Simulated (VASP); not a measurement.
# Ba (Im-3m) in VASP: a series of runs, part 2 of 2

VASP 6.6.1. The steps go on from the part before.

### Step 3. Relaxation of cell and atoms, PBEsol+D3(BJ)

This run uses another cell than the first one, of 62.99 Å³/atom, 1.179 times its volume.

Contents of INCAR:

```
SYSTEM = Ba
ALGO = Normal
EDIFF = 1E-6
EDIFFG = -0.005
ENCUT = 600
GGA = PS
IBRION = 2
ISIF = 3
ISMEAR = 0
IVDW = 12
LASPH = .TRUE.
LCHARG = .FALSE.
LREAL = .FALSE.
LWAVE = .FALSE.
NELM = 60
NSW = 80
PREC = Accurate
SIGMA = 0.1
```

Contents of KPOINTS:

```
k-points
0
G
  10 10 10
  0 0 0
```

Contents of POSCAR:

```
Ba
1.0
   -2.5065000000      2.5065000000      2.5065000000
    2.5065000000     -2.5065000000      2.5065000000
    2.5065000000      2.5065000000     -2.5065000000
Ba
1
Direct
    0.0000000000      0.0000000000      0.0000000000
```

Potentials or basis: VASP PAW PBE potentials, release 64 (Ba_sv).

On the command line:

```sh
> cat potpaw_PBE.64/Ba_sv/POTCAR > POTCAR
> mpirun -np 1 vasp_std > vasp.out
```

OUTCAR:

```text
SYSTEM = Ba
   EDIFF = 1E-6
   EDIFFG = -0.005
   ENCUT = 600
   GGA = PS
   IBRION = 2
   ISIF = 3
   ISMEAR = 0
   IVDW = 12
   LASPH = .TRUE.
   LREAL = .FALSE.
   NELM = 60
   NSW = 80
   PREC = Accurate
 IVDW          = 12

 ion  position               nearest neighbor table
   1  0.000  0.000  0.000-

  LATTYP: Found a body centered cubic cell.
 ALAT       =     5.0130000000

  Lattice vectors:

 A1 = (  -2.5065000000,   2.5065000000,   2.5065000000)
 A2 = (   2.5065000000,  -2.5065000000,   2.5065000000)
 A3 = (   2.5065000000,   2.5065000000,  -2.5065000000)

Analysis of symmetry for initial positions (statically):
=====================================================================
 Subroutine PRICEL returns:
 Original cell was already a primitive cell.

 Routine SETGRP: Setting up the symmetry group for a
 body centered cubic supercell.
[... 366 lines left out ...]
  ext. energy  EPLUGINS =         0.00000000
  ---------------------------------------------------
  free energy    TOTEN  =        -2.13774856 eV

  energy without entropy =       -2.13054926  energy(sigma->0) =       -2.13414891

 E-fermi :   2.0539     XC(G=0):  -8.0332

 val. band max:        2.0485059575   @ k =   0.3000   0.3000   0.0000
 cond. band min:       2.0888316171   @ k =  -0.4000  -0.4000   0.1000
 fundamental gap:      0.0403256596
 Fermi energy:         2.0538862327

 k-point     1 :       0.0000    0.0000    0.0000
  band No.  band energies     occupation
      1     -26.5365      2.00000
      2     -11.3485      2.00000
      3     -11.3485      2.00000
      4     -11.3485      2.00000
      5      -0.7440      2.00000
      6       4.0593      0.00000
      7       4.0593      0.00000
      8       4.0593      0.00000
      9       5.7233      0.00000
[... 265 lines left out ...]
 k-point    24 :      -0.3000    0.3000    0.1000
  band No.  band energies     occupation
      1     -26.4741      2.00000
      2     -11.8517      2.00000
      3     -11.5327      2.00000
      4     -11.4105      2.00000
      5       0.9236      2.00000
      6       3.1174      0.00000
      7       3.2942      0.00000
      8       4.8543      0.00000
      9       5.9316      0.00000

 [... further k-points ...]

------------------------ aborting loop because EDIFF is reached ----------------------------------------

 Edisp (eV)   -0.29572

 E8    (eV) :    -0.2334
[... 24 lines left out ...]
  FREE ENERGIE OF THE ION-ELECTRON SYSTEM (eV)
  ---------------------------------------------------
  free  energy   TOTEN  =        -2.4334733603 eV

  energy  without entropy=       -2.4262740669  energy(sigma->0) =       -2.42987371

 reached required accuracy - stopping structural energy minimisation
```

Wall time 54 s (1 thread of AMD EPYC 9R45 (Zen 5), shared host); peak memory 0.2 GiB.

What came out:

| Quantity | Value |
| --- | --- |
| Free energy | -2.4335 eV |
| Relaxed volume | 53.89 Å³/atom |
| Relaxed cell | a = 4.121 Å, b = 4.121 Å, c = 4.121 Å, α = 109.47°, β = 109.47°, γ = 109.47° |
| Space group after relaxing (to 0.05 Å) | Im-3m (No. 229) |
| Energy gained by relaxing | 40.5 meV/atom |
| Ionic steps | 6 |
| Pressure after relaxing | 0.0 GPa |
| Band gap on the k mesh | none (metal or under the smearing width) |
| Dispersion energy per atom | -0.296 eV |

The path:
```csv
step,energy change (eV),largest force (eV/Å),pressure (GPa),volume (Å³)
1,0.0000,0.0000,-1.28,62.99
2,-0.0289,0.0000,-0.78,58.52
3,-0.0405,0.0000,-0.05,54.10
4,-0.0405,0.0000,0.03,53.82
5,-0.0405,0.0000,-0.02,53.92
6,-0.0405,0.0000,0.00,53.89
```

Final structure:
```cif
data_structure
_symmetry_space_group_name_H-M 'P 1'
_symmetry_Int_Tables_number 1
_cell_length_a 4.1214
_cell_length_b 4.1214
_cell_length_c 4.1214
_cell_angle_alpha 109.471
_cell_angle_beta 109.471
_cell_angle_gamma 109.471
_cell_volume 53.89
loop_
_atom_site_label
_atom_site_type_symbol
_atom_site_fract_x
_atom_site_fract_y
_atom_site_fract_z
_atom_site_occupancy
Ba1 Ba 0.00000 0.00000 0.00000 1
```

Caveat: the PAW data sets were made with another functional, which shifts forces and pressure a little; pairwise dispersion overbinds metals, which lowers pressure and volume.
